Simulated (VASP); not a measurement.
# CrB2 (P6/mmm) in VASP: single point with PBEsol

Aim: the single point of CrB2 with PBEsol.

All numbers are computed with VASP 6.6.1; they aren't measurements. Logs are shortened: lines on timing, memory, paths and dates and some standing lists are left out, and cuts for length are marked.

## 1. The cell of the first run

The structure is hexagonal, space group P6/mmm (No. 191). Conventional cell: a = 2.970 Å, b = 2.970 Å, c = 3.070 Å, α = 90.00°, β = 90.00°, γ = 120.00°. Cr (site symmetry 6/mmm) has 12 B at 2.30 Å and 8 Cr at 2.97 to 3.07 Å within 3.1 Å. Within 2.4 Å of B (site symmetry -6m2) lie 3 B at 1.71 Å and 6 Cr at 2.30 Å.

## 2. Single point, PBEsol, collinear spin, ferromagnetic start

Input file INCAR:

```
SYSTEM = CrB2
  PREC = Accurate
  ENCUT = 500
  EDIFF = 1E-6
  ISMEAR = 1
  SIGMA = 0.05
  LREAL = .False.
  LASPH = .True.
  NELM = 200
  ALGO = Normal
  ISIF = 2
  LWAVE = .False.
  LCHARG = .True.
  ISPIN = 2
  MAGMOM = 2.1 0 0
  LORBIT = 11
  LMAXMIX = 4
  GGA = PS
  LELF = .True.
  LVHAR = .True.
  NBANDS = 20
  GGA_COMPAT = .False.
```

Input file KPOINTS:

```
regular mesh
0
Gamma
  7 7 6
  0 0 0
```

Input file POSCAR:

```
CrB2
1.0
    2.9700000000      0.0000000000      0.0000000000
   -1.4850000000      2.5720954492      0.0000000000
    0.0000000000      0.0000000000      3.0700000000
Cr B
1 2
Direct
    0.0000000000      0.0000000000      0.0000000000
    0.3333333333      0.6666666667      0.5000000000
    0.6666666667      0.3333333333      0.5000000000
```

Potentials or basis: VASP PAW PBE potentials, release 64 (Cr_pv, B).

On the command line:

```bash
$ cat potpaw_PBE.64/Cr_pv/POTCAR potpaw_PBE.64/B/POTCAR > POTCAR
$ mpirun -np 1 vasp_std > vasp.out
```

OUTCAR:

```text
SYSTEM = CrB2
   PREC = Accurate
   ENCUT = 500
   EDIFF = 1E-6
   ISMEAR = 1
   LREAL = .False.
   LASPH = .True.
   NELM = 200
   ISIF = 2
   ISPIN = 2
   LORBIT = 11
   GGA = PS

 ion  position               nearest neighbor table
   1  0.000  0.000  0.000-   2 2.30   3 2.30   2 2.30   3 2.30   2 2.30   2 2.30   3 2.30   3 2.30
                             3 2.30   3 2.30   2 2.30   2 2.30
   2  0.333  0.667  0.500-   3 1.71   3 1.71   3 1.71   1 2.30   1 2.30   1 2.30   1 2.30   1 2.30
                             1 2.30
   3  0.667  0.333  0.500-   2 1.71   2 1.71   2 1.71   1 2.30   1 2.30   1 2.30   1 2.30   1 2.30
                             1 2.30

  LATTYP: Found a hexagonal cell.
 ALAT       =     2.9700000000
 C/A-ratio  =     1.0336700337

  Lattice vectors:

 A1 = (   2.9700000000,   0.0000000000,   0.0000000000)
 A2 = (  -1.4850000000,   2.5720954492,   0.0000000000)
 A3 = (   0.0000000000,   0.0000000000,   3.0700000000)

Analysis of symmetry for initial positions (statically):
=====================================================================
 Subroutine PRICEL returns:
 Original cell was already a primitive cell.

 Routine SETGRP: Setting up the symmetry group for a
 hexagonal supercell.

 Subroutine GETGRP returns: Found 24 space group operations
 (whereof 24 operations were pure point group operations)
 out of a pool of 24 trial point group operations.

The static configuration has the point symmetry D_6h.

Analysis of symmetry for dynamics (positions and initial velocities):
=====================================================================
 Subroutine PRICEL returns:
 Original cell was already a primitive cell.

 Routine SETGRP: Setting up the symmetry group for a
 hexagonal supercell.

 Subroutine GETGRP returns: Found 24 space group operations
 (whereof 24 operations were pure point group operations)
 out of a pool of 24 trial point group operations.

The dynamic configuration has the point symmetry D_6h.

Analysis of structural, dynamic, and magnetic symmetry:
=====================================================================
 Subroutine PRICEL returns:
 Original cell was already a primitive cell.

 Routine SETGRP: Setting up the symmetry group for a
 hexagonal supercell.

 Subroutine GETGRP returns: Found 24 space group operations
 (whereof 24 operations were pure point group operations)
 out of a pool of 24 trial point group operations.

The overall configuration has the point symmetry D_6h.

 Subroutine INISYM returns: Found 24 space group operations
 (whereof 24 operations are pure point group operations),
 and found     1 'primitive' translations

----------------------------------------------------------------------------------------

                                     Primitive cell

  volume of cell :      23.4521

  direct lattice vectors                    reciprocal lattice vectors
     2.970000000  0.000000000  0.000000000     0.336700337  0.194394030  0.000000000
    -1.485000000  2.572095449  0.000000000     0.000000000  0.388788060  0.000000000
     0.000000000  0.000000000  3.070000000     0.000000000  0.000000000  0.325732899

  length of vectors
     2.970000000  2.970000000  3.070000000     0.388788060  0.388788060  0.325732899

  position of ions in fractional coordinates (direct lattice)
     0.000000000  0.000000000  0.000000000
     0.333333333  0.666666667  0.500000000
     0.666666667  0.333333333  0.500000000

  ion indices of the primitive-cell ions
   primitive index   ion index
                 1           1
                 2           2
                 3           3

----------------------------------------------------------------------------------------

 KPOINTS: regular mesh

Automatic generation of k-mesh.
 Grid dimensions read from file:
 generate k-points for:    7    7    6

 Generating k-lattice:

  Cartesian coordinates                     Fractional coordinates (reciprocal lattice)
     0.048100048  0.027770576  0.000000000     0.142857143  0.000000000  0.000000000
     0.000000000  0.055541151  0.000000000     0.000000000  0.142857143  0.000000000
     0.000000000  0.000000000  0.054288817     0.000000000  0.000000000  0.166666667

  Length of vectors
     0.055541151  0.055541151  0.054288817

  Shift w.r.t. Gamma in fractional coordinates (k-lattice)
     0.000000000  0.000000000  0.000000000

 Subroutine IBZKPT returns following result:
 ===========================================

 Found     32 irreducible k-points:

 Following reciprocal coordinates:
            Coordinates               Weight
  0.000000  0.000000  0.000000      1.000000
  0.142857 -0.000000  0.000000      6.000000
  0.285714 -0.000000  0.000000      6.000000
  0.428571 -0.000000  0.000000      6.000000
  0.142857  0.142857  0.000000      6.000000
  0.285714  0.142857  0.000000     12.000000
[... 16 lines left out ...]
  0.428571  0.142857  0.333333     12.000000
  0.285714  0.285714  0.333333     12.000000
 [... further k-points ...]
   k-points           NKPTS =     32   k-points in BZ     NKDIM =     32   number of bands    NBANDS=     20
   number of dos      NEDOS =    301   number of ions     NIONS =      3
   total plane-waves  NPLWV =  13824
   dimension x,y,z NGX =    24 NGY =   24 NGZ =   24
   dimension x,y,z NGXF=    48 NGYF=   48 NGZF=   48
   ions per type =               1   2
   NGX,Y,Z   is equivalent  to a cutoff of  13.43, 13.43, 13.00 a.u.
   NGXF,Y,Z  is equivalent  to a cutoff of  26.87, 26.87, 25.99 a.u.
 SYSTEM =  CrB2
   PREC   = accura    normal or accurate (medium, high low for compatibility)
   ISTART =      0    job   : 0-new  1-cont  2-samecut
   ICHARG =      2    charge: 1-file 2-atom 10-const
   ISPIN  =      2    spin polarized calculation?
   LNONCOLLINEAR =      F non collinear calculations
   LSORBIT =      F    spin-orbit coupling
   LASPH  =      T    aspherical Exc in radial PAW
   ENCUT  =  500.0 eV  36.75 Ry    6.06 a.u.   5.41  5.41  5.60*2*pi/ulx,y,z
   NELM   =    200;   NELMIN=  2; NELMDL= -5     # of ELM steps
   EDIFF  = 0.1E-05   stopping-criterion for ELM
   LREAL  =      F    real-space projection
   EDIFFG = 0.1E-04   stopping-criterion for IOM
   NSW    =      0    number of steps for IOM
   IBRION =     -1    ionic relax: 0-MD 1-quasi-New 2-CG
   NFREE  =      0    steps in history (QN), initial steepest desc. (CG)
   ISIF   =      2    stress and relaxation
   ISYM   =      2    0-nonsym 1-usesym 2-fastsym
   POTIM  = 0.5000    time-step for ionic-motion
   TEBEG  =    0.0;   TEEND  =   0.0 temperature during run
   PSTRESS=    0.0 pullay stress
   NELECT =      18.0000    total number of electrons
   NUPDOWN=      -1.0000    fix difference up-down
   EMIN   =  10.00;   EMAX   =-10.00  energy-range for DOS
   EFERMI =   0.00;   METHOD = LEGACY
   ISMEAR =     1;   SIGMA  =   0.05  broadening in eV -4-tet -1-fermi 0-gaus
   EFERMI_NEDOS =   21; number of points for ismear=-14 and -15
   IALGO  =     38    algorithm
   IMIX   =      4    mixing-type and parameters
     AMIX     =   0.40;   BMIX     =  1.00
     AMIX_MAG =   1.60;   BMIX_MAG =  1.00
  volume/ion in A,a.u.               =       7.82        52.75
  Fermi-wavevector in a.u.,A,eV,Ry     =   1.498897  2.832504 30.568090  2.246691
  Thomas-Fermi vector in A             =   2.610596
   LORBIT       =     11    0 simple, 1 ext, 2 COOP (PROOUT), +10 PAW based schemes
   GGA     = PS    functional components
   LHFCALC =     F    Hartree Fock is set to
   AEXX    =    0.0000 exact exchange contribution
   IVDW    =     0    specifies the selected vdW correction
   LEPSILON=     F    determine dielectric tensor
   LRPA    =     F    only Hartree local field effects (RPA)
 spin polarized calculation
 Methfessel and Paxton  Order N= 1 SIGMA  =   0.05
  energy-cutoff  :      500.00
  volume of cell :       23.45
 maximum number of plane-waves:       623
 NGX is ok and might be reduce to    24
   NGX = 11   NGY = 11   NGZ = 11

 number of electron      17.9999991 magnetization       0.8749871

 Free energy of the ion-electron system (eV)
  ---------------------------------------------------
  ext. energy  EPLUGINS =         0.00000000
  ---------------------------------------------------
  free energy    TOTEN  =       -25.39351037 eV

  energy without entropy =      -25.39288118  energy(sigma->0) =      -25.39330064

 E-fermi :  10.3193     XC(G=0): -13.3090

 val. band max:       10.2375648627   @ k =   0.2857  -0.0000   0.0000
 cond. band min:      10.3236243208   @ k =   0.4286  -0.0000   0.3333
 fundamental gap:      0.0860594581
 Fermi energy:        10.3193262366

 spin component 1

 k-point     1 :       0.0000    0.0000    0.0000
  band No.  band energies     occupation
      1     -33.5399      1.00000
      2     -33.3674      1.00000
      3     -33.3674      1.00000
      4      -4.4747      1.00000
      5       6.4735      1.00000
      6       6.4735      1.00000
[... 12 lines left out ...]
     19      27.2290      0.00000
[... 513 lines left out ...]
      4       0.2266      1.00000
      5       1.7669      1.00000
      6       3.2411      1.00000
[... 12 lines left out ...]
     19      27.0505      0.00000
     20      27.2894      0.00000

 [... further k-points ...]

 spin component 2

 k-point     1 :       0.0000    0.0000    0.0000
  band No.  band energies     occupation
      1     -32.5788      1.00000
      2     -32.5788      1.00000
      3     -32.4207      1.00000
      4      -4.4145      1.00000
      5       6.7577      1.00000
      6       6.7577      1.00000
[... 12 lines left out ...]
     19      27.7459      0.00000
[... 513 lines left out ...]
      4       0.2850      1.00000
      5       1.8371      1.00000
      6       3.3588      1.00000
[... 12 lines left out ...]
     19      27.1624      0.00000
     20      27.4040      0.00000

 [... further k-points ...]

------------------------ aborting loop because EDIFF is reached ----------------------------------------

  FORCE on cell =-STRESS in cart. coord.  units (eV):
  Direction    XX          YY          ZZ          XY          YZ          ZX
  --------------------------------------------------------------------------------------
  -------------------------------------------------------------------------------------
  Total       -1.5964901     -1.5964901     -2.3354945      0.0000000      0.0000000      0.0000000
  in kB     -109.0673853   -109.0673853   -159.5539352      0.0000000      0.0000000      0.0000000
  external PRESSURE =    -125.8962352 kB  Pullay stress =       0.0000000 kB

 VOLUME and BASIS-vectors are now :
 -----------------------------------------------------------------------------
  energy-cutoff  :      500.00
  volume of cell :       23.45
      direct lattice vectors                 reciprocal lattice vectors
     2.970000000  0.000000000  0.000000000     0.336700337  0.194394030  0.000000000
    -1.485000000  2.572095449  0.000000000     0.000000000  0.388788060  0.000000000
     0.000000000  0.000000000  3.070000000     0.000000000  0.000000000  0.325732899

 POSITION                                       TOTAL-FORCE (eV/Angst)
 -----------------------------------------------------------------------------------
      0.00000      0.00000      0.00000        -0.000000      0.000000      0.000000
     -0.00000      1.71473      1.53500        -0.000000      0.000000     -0.000000
      1.48500      0.85737      1.53500         0.000000     -0.000000      0.000000
 -----------------------------------------------------------------------------------
    total drift:                               -0.000000      0.000000      0.000000

  FREE ENERGIE OF THE ION-ELECTRON SYSTEM (eV)
  ---------------------------------------------------
  free  energy   TOTEN  =       -25.3935103743 eV

  energy  without entropy=      -25.3928811787  energy(sigma->0) =      -25.39330064

 total charge

# of ion       s       p       d       tot
------------------------------------------
    1        0.272   6.348   4.366  10.986
    2        0.682   1.331   0.000   2.013
    3        0.682   1.331   0.000   2.013
--------------------------------------------------
tot          1.636   9.010   4.366  15.013

 magnetization (x)

# of ion       s       p       d       tot
------------------------------------------
    1        0.005   0.007   0.863   0.874
    2       -0.003  -0.007   0.000  -0.009
    3       -0.003  -0.007   0.000  -0.009
--------------------------------------------------
tot         -0.000  -0.007   0.863   0.856
```

Wall time 12 s (1 thread of Intel Xeon 6975P-C (Granite Rapids), shared host); peak memory 0.16 GiB.

Results:

```yaml
Free_energy: -25.3935 eV
Pressure: -12.6 GPa
Net_moment: 0.87 μB per cell
Site_moments: Cr +0.87; B -0.01 μB
Valence_electrons_inside_the_program's_atomic_spheres: Cr 10.99; B 2.01
```

Stress tensor (GPa, compression positive):
```
-10.91   0.00   0.00
  0.00 -10.91   0.00
  0.00   0.00 -15.96
```

Levels at points of the mesh, in eV from the Fermi level:
Spin up:
| k point | band 5 | band 6 | band 7 | band 8 | band 9 | band 10 | band 11 | band 12 | band 13 | band 14 |
| --- | --- | --- | --- | --- | --- | --- | --- | --- | --- | --- |
| (0.00, 0.00, 0.00) | -3.85 | -3.85 | -3.68 | -2.85 | -0.42 | -0.42 | 2.10 | 2.10 | 5.16 | 5.16 |
| (0.00, 0.00, 0.50) | -9.07 | -2.02 | -2.02 | -1.62 | -1.62 | -0.99 | -0.99 | -0.57 | 6.44 | 6.51 |
Spin down:
```csv
k point,band 7,band 8,band 9,band 10,band 11,band 12
"(0.00, 0.00, 0.00)",-2.81,-2.72,0.17,0.17,2.52,2.52
"(0.00, 0.00, 0.50)",-1.56,-1.00,-1.00,-0.97,-0.97,0.80
```

Caveat: the stress differs along the axes, from -16 to -11 GPa; an empty level that is flat over the whole mesh marks a ghost state of the potentials, not a band; the PAW data sets were made with another functional, which shifts forces and pressure a little; a cell with one magnetic atom can't hold antiferromagnetic order, which such compounds often take.
